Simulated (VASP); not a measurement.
## Gap, carriers and strain in GeI2

Aim: the gap of GeI2, the masses at its band edges and their response to strain. The start is a cell from a database of measured crystal structures.

Method: PBEsol; plane waves and PAW (Ge_d, I), in the first sound run; inputs show where later runs differ, in VASP 6.6.1.

The database entry behind the starting cell has ideal inner coordinates that were not refined, so it need not match the best structure at ambient conditions.

## 1. The starting structure

Symmetry: P-3m1, No. 164, trigonal system. Conventional cell: a = 4.130 Å, b = 4.130 Å, c = 6.790 Å, α = 90.00°, β = 90.00°, γ = 120.00°. Nearest to Ge lie 6 I at 2.93 Å. Nearest to I lie 3 Ge at 2.93 Å. Farther neighbours and most contacts between anions are not listed.

Structure file:

```cif
data_structure
_symmetry_space_group_name_H-M 'P-3m1'
_symmetry_Int_Tables_number 164
_cell_length_a 4.1300
_cell_length_b 4.1300
_cell_length_c 6.7900
_cell_angle_alpha 90.000
_cell_angle_beta 90.000
_cell_angle_gamma 120.000
_cell_volume 100.30
loop_
_atom_site_label
_atom_site_type_symbol
_atom_site_symmetry_multiplicity
_atom_site_Wyckoff_symbol
_atom_site_fract_x
_atom_site_fract_y
_atom_site_fract_z
_atom_site_occupancy
Ge1 Ge 1 a 0.00000 0.00000 0.00000 1
I1 I 2 d 0.33333 0.66667 0.25000 1
```

## 2. Relaxation of the atoms

The cell is kept as given; the atoms are relaxed first, so that no residual force shifts the band edges.

Input file INCAR:

```
SYSTEM = GeI2
PREC = Accurate
ENCUT = 410
EDIFF = 1E-06
NELM = 100
ISMEAR = 0
SIGMA = 0.02
LREAL = .FALSE.
ALGO = Normal
GGA = PS
NBANDS = 20
LORBIT = 11
LWAVE = .FALSE.
LCHARG = .FALSE.
KPAR = 4
IBRION = 2
NSW = 40
ISIF = 2
EDIFFG = -0.005
```

Input file POSCAR:

```
GeI2
1.0
    4.1300000360      0.0000000000      0.0000000000
   -2.0650000180      3.5766849490      0.0000000000
    0.0000000000      0.0000000000      6.7900000000
Ge I
1 2
Direct
    0.0000000000      0.0000000000      0.0000000000
    0.3333333330      0.6666666670      0.2500000000
    0.6666666670      0.3333333330      0.7500000000
```

Input file KPOINTS:

```
Automatic mesh
0
Gamma
8 8 4
0 0 0
```

The projector-augmented-wave data sets are Ge_d and I (PBE family, release 64).

Started as:

```sh
$ mpirun -np 4 vasp_std
```

Output:

```text
[banner, memory and clock lines left out]
running    4 mpi-ranks, on    1 nodes
 distrk:  each k-point on    1 cores,    4 groups
 distr:  one band on    1 cores,    1 groups

 POSCAR found type information on POSCAR GeI
 POSCAR found :  2 types and       3 ions
|                                                                             |
|               ----> ADVICE to this user running VASP <----                  |
|                                                                             |
|     You enforced a specific xc type in the INCAR file but a different       |
|     [... a line on the potential file left out ...]
|     I HOPE YOU KNOW WHAT YOU ARE DOING!                                     |
|                                                                             |

 LDA part: xc-table for (Slater+PW92), standard interpolation
 POSCAR, INCAR and KPOINTS ok, starting setup
 FFT: planning ... GRIDC
 FFT: planning ... GRID_SOFT
 FFT: planning ... GRID
 WAVECAR not read
 entering main loop
       N       E                     dE             d eps       ncg     rms          rms(c)
DAV:   1     0.195583870198E+03    0.19558E+03   -0.11309E+04  1644   0.182E+03
DAV:   2     0.162575532362E+02   -0.17933E+03   -0.17095E+03  1640   0.480E+02
DAV:   3    -0.839256822872E+01   -0.24650E+02   -0.24338E+02  1668   0.116E+02
DAV:   4    -0.939962035000E+01   -0.10071E+01   -0.10063E+01  1644   0.267E+01
DAV:   5    -0.943449372380E+01   -0.34873E-01   -0.34872E-01  1940   0.522E+00    0.556E+00
DAV:   6    -0.940747252378E+01    0.27021E-01   -0.74381E-02  1780   0.216E+00    0.357E+00
DAV:   7    -0.940695553792E+01    0.51699E-03   -0.46090E-02  1612   0.114E+00    0.301E-01
DAV:   8    -0.940595044501E+01    0.10051E-02   -0.56071E-03  1640   0.651E-01    0.234E-01
DAV:   9    -0.940604846519E+01   -0.98020E-04   -0.72979E-04  1596   0.157E-01    0.416E-02
DAV:  10    -0.940604322383E+01    0.52414E-05   -0.38713E-05  1660   0.559E-02    0.134E-02
DAV:  11    -0.940604681883E+01   -0.35950E-05   -0.59841E-06  1576   0.150E-02    0.322E-03
DAV:  12    -0.940604695462E+01   -0.13579E-06   -0.26374E-07  1072   0.472E-03
   1 F= -.94060470E+01 E0= -.94060470E+01  d E =-.940605E+01
 curvature:   0.00 expect dE= 0.000E+00 dE for cont linesearch  0.000E+00
 trial: gam= 0.00000 g(F)=  0.835E-02 g(S)=  0.000E+00 ort = 0.000E+00 (trialstep = 0.100E+01)
 search vector abs. value=  0.835E-02
 bond charge predicted
       N       E                     dE             d eps       ncg     rms          rms(c)
DAV:   1    -0.941236671313E+01   -0.63199E-02   -0.28289E-01  1408   0.206E+00    0.192E-01
DAV:   2    -0.941333689855E+01   -0.97019E-03   -0.11054E-02  1612   0.562E-01    0.584E-02
DAV:   3    -0.941332985100E+01    0.70476E-05   -0.21105E-04  1724   0.104E-01    0.378E-02
DAV:   4    -0.941332399204E+01    0.58590E-05   -0.20327E-05  1704   0.247E-02    0.147E-02
DAV:   5    -0.941332240944E+01    0.15826E-05   -0.26415E-06  1452   0.964E-03    0.370E-03
DAV:   6    -0.941332208293E+01    0.32651E-06   -0.36533E-07   944   0.408E-03
   2 F= -.94133221E+01 E0= -.94133221E+01  d E =-.727513E-02
[...]
3 F= -.94225417E+01 E0= -.94225417E+01  d E =-.164948E-01
 curvature:  -1.95 expect dE=-0.796E-05 dE for cont linesearch -0.796E-05
 ZBRENT: extrapolating
 opt :   3.9875  next Energy=    -9.422550 (dE=-0.165E-01)
 bond charge predicted
       N       E                     dE             d eps       ncg     rms          rms(c)
DAV:   1    -0.942254232017E+01    0.60320E-07   -0.22619E-03  1428   0.184E-01    0.232E-02
DAV:   2    -0.942255014186E+01   -0.78217E-05   -0.90056E-05  1620   0.496E-02    0.272E-03
DAV:   3    -0.942255006618E+01    0.75685E-07   -0.16650E-06  1260   0.968E-03
   4 F= -.94225501E+01 E0= -.94225501E+01  d E =-.165031E-01
 curvature:  -2.01 expect dE=-0.278E-08 dE for cont linesearch -0.278E-08
 trial: gam= 0.00000 g(F)=  0.138E-08 g(S)=  0.000E+00 ort =-0.340E-05 (trialstep = 0.160E+01)
 search vector abs. value=  0.148E-08
 reached required accuracy - stopping structural energy minimisation
```

It took 20 s on 4 MPI ranks of Intel Xeon 6975P-C (Granite Rapids), shared host; peak memory 0.87 GiB; 76 s of CPU time.

The logs omit lines about the potential files and the build; timing stands in the text.

Parts of OUTCAR (step 2):

```text
ion  position               nearest neighbor table
   1  0.000  0.000  0.000-   2 2.93   3 2.93   3 2.93   2 2.93   3 2.93   2 2.93
   2  0.333  0.667  0.250-   1 2.93   1 2.93   1 2.93
   3  0.667  0.333  0.750-   1 2.93   1 2.93   1 2.93

  LATTYP: Found a hexagonal cell.
 ALAT       =     4.1300000360
 C/A-ratio  =     1.6440677823

 Subroutine GETGRP returns: Found 12 space group operations
 (whereof 12 operations were pure point group operations)

The static configuration has the point symmetry D_3d.

 Found     35 irreducible k-points:

   k-points           NKPTS =     35   k-points in BZ     NKDIM =     35   number of bands    NBANDS=     20

   dimension x,y,z NGX =    28 NGY =   28 NGZ =   48
   dimension x,y,z NGXF=    56 NGYF=   56 NGZF=   96

   ENCUT  =  410.0 eV  30.13 Ry    5.49 a.u.   6.82  6.82 11.21*2*pi/ulx,y,z

   NELECT =      28.0000    total number of electrons

 k-points in reciprocal lattice and weights: Automatic mesh
   0.00000000  0.00000000  0.00000000       0.004
   0.12500000  0.00000000  0.00000000       0.023
   0.25000000  0.00000000  0.00000000       0.023
   0.37500000  0.00000000  0.00000000       0.023
   0.50000000  0.00000000  0.00000000       0.012
   0.12500000  0.12500000  0.00000000       0.023
   0.25000000  0.12500000  0.00000000       0.047
   0.37500000  0.12500000  0.00000000       0.047
   0.25000000  0.25000000  0.00000000       0.023
[...]
0.25000000  0.25000000  0.50000000       0.023
   0.37500000  0.25000000  0.50000000       0.023

 average (electrostatic) potential at core
       1 -74.9461       2 -91.6602       3 -91.6602

 E-fermi :   3.9301

 k-point     1 :       0.0000    0.0000    0.0000
  band No.  band energies     occupation
    ...
     10       2.4958      2.00000
     11       2.4958      2.00000
     12       2.5256      2.00000
     13       2.6003      2.00000
     14       2.6003      2.00000
     15       5.9258      0.00000
     16       6.4035      0.00000
     17       6.4035      0.00000
     18      10.1250      0.00000
     19      10.7173      0.00000
    ...

 k-point     2 :       0.1250    0.0000    0.0000
  band No.  band energies     occupation
    ...
     10       1.8596      2.00000
     11       2.0390      2.00000
     12       2.6744      2.00000
     13       2.8052      2.00000
     14       3.5206      2.00000
     15       6.0633      0.00000
     16       6.5043      0.00000
     17       6.5420      0.00000
     18       9.9885      0.00000
     19      10.3932      0.00000
    ...

 k-point     3 :       0.2500    0.0000    0.0000
  band No.  band energies     occupation
    ...
     10       0.9205      2.00000
     11       1.5126      2.00000
     12       2.4933      2.00000
     13       2.7703      2.00000
     14       3.4378      2.00000
     15       6.1413      0.00000
     16       6.7654      0.00000
     17       7.1620      0.00000
     18       9.0092      0.00000
     19      10.7740      0.00000
    ...

  Total        0.5782047      0.5782047      0.2695153      0.0000000     -0.0000000      0.0000000
  in kB        9.2361658      9.2361658      4.3052023      0.0000000     -0.0000000      0.0000000
  external PRESSURE =       7.5925113 kB  Pullay stress =       0.0000000 kB

  energy-cutoff  :      410.00
  volume of cell :      100.30
      direct lattice vectors                 reciprocal lattice vectors
     4.130000036  0.000000000  0.000000000     0.242130748  0.139794253  0.000000000
    -2.065000018  3.576684949  0.000000000     0.000000000  0.279588506  0.000000000
     0.000000000  0.000000000  6.790000000     0.000000000  0.000000000  0.147275405

 POSITION                                       TOTAL-FORCE (eV/Angst)
 -----------------------------------------------------------------------------------
      4.13000      0.00000      6.79000        -0.000000      0.000000     -0.000000
     -0.00000      2.38446      1.75409        -0.000000     -0.000000     -0.000120
      2.06500      1.19223      5.03591         0.000000      0.000000      0.000120
 -----------------------------------------------------------------------------------
    total drift:                                0.000000     -0.000000      0.000000

  FREE ENERGIE OF THE ION-ELECTRON SYSTEM (eV)
  ---------------------------------------------------
  free  energy   TOTEN  =        -9.4225500662 eV

  energy  without entropy=       -9.4225500662  energy(sigma->0) =       -9.42255007

 reached required accuracy - stopping structural energy minimisation

 total charge
# of ion       s       p       d       tot
------------------------------------------
    1        1.395   0.657  10.022  12.074
    2        1.519   2.725   0.022   4.266
    3        1.519   2.725   0.022   4.266
--------------------------------------------------
tot          4.433   6.107  10.065  20.606

[... 3 further parts left out ...]
```

The gap is read on the k-mesh alone, so it is an upper bound where the band edges lie off the mesh. The PAW data sets were made with PBE, which is usual practice but a small mismatch for other functionals. The run keeps the 12 symmetry operations of its start, so it cannot find a distortion of lower symmetry.

The steps of the relaxation:

| step | energy less that of the first step (eV) | largest force (eV/Å) |
| --- | --- | --- |
| 1 | 0.0000 | 0.2942 |
| 2 | -0.0073 | 0.2187 |
| 3 | -0.0165 | 0.0065 |
| 4 | -0.0165 | 0.0001 |

The atoms that moved most (Å):

| atom | dx | dy | dz | length |
| --- | --- | --- | --- | --- |
| I2 | 0.000 | 0.000 | 0.057 | 0.057 |
| I3 | 0.000 | 0.000 | -0.057 | 0.057 |

The relaxed structure:

```cif
data_structure
_symmetry_space_group_name_H-M 'P 1'
_symmetry_Int_Tables_number 1
_cell_length_a 4.1300
_cell_length_b 4.1300
_cell_length_c 6.7900
_cell_angle_alpha 90.000
_cell_angle_beta 90.000
_cell_angle_gamma 120.000
_cell_volume 100.30
loop_
_atom_site_label
_atom_site_type_symbol
_atom_site_fract_x
_atom_site_fract_y
_atom_site_fract_z
_atom_site_occupancy
Ge1 Ge 0.00000 0.00000 0.00000 1
I2 I 0.33333 0.66667 0.25833 1
I3 I 0.66667 0.33333 0.74167 1
```

Numbers from this step:

| Item | Value |
| --- | --- |
| SCF cycles | 27 |
| electrons | 28 |
| bands | 20 |
| irreducible k-points | 35 |
| symmetry operations | 12 |
| free energy (TOTEN) | -9.423 eV |
| Fermi energy | 3.930 eV |
| pressure | 0.7593 GPa |
| metallic | no |
| valence top at k | 0, 0, 0.5 |
| conduction bottom at k | 0, 0, 0.5 |
| least direct gap at k | 0, 0, 0.5 |
| gap on the k-mesh | 1.808 eV |
| least direct gap on the k-mesh | 1.808 eV |

The relaxation ends 5.5 meV an atom lower, with a largest force of 1.2e-4 eV/Å.

(Continued in part 2 of 11.)

[Lines on the potential files, build, host, timing and source positions are cut from VASP's logs without a mark.]

[Logs are printed without paths, hosts, clocks, repeated set-up lines and the standing remarks that a program may print on its own settings, such as how far it seeks lower states.]

[Hosts, paths, dates, database ids (printed as entryN), source tags and the programs' standing remarks are cut or masked in the printed files.]

[In band tables of VASP the shares of atoms and orbitals are scaled to a sum of 1 inside the atoms' spheres.]
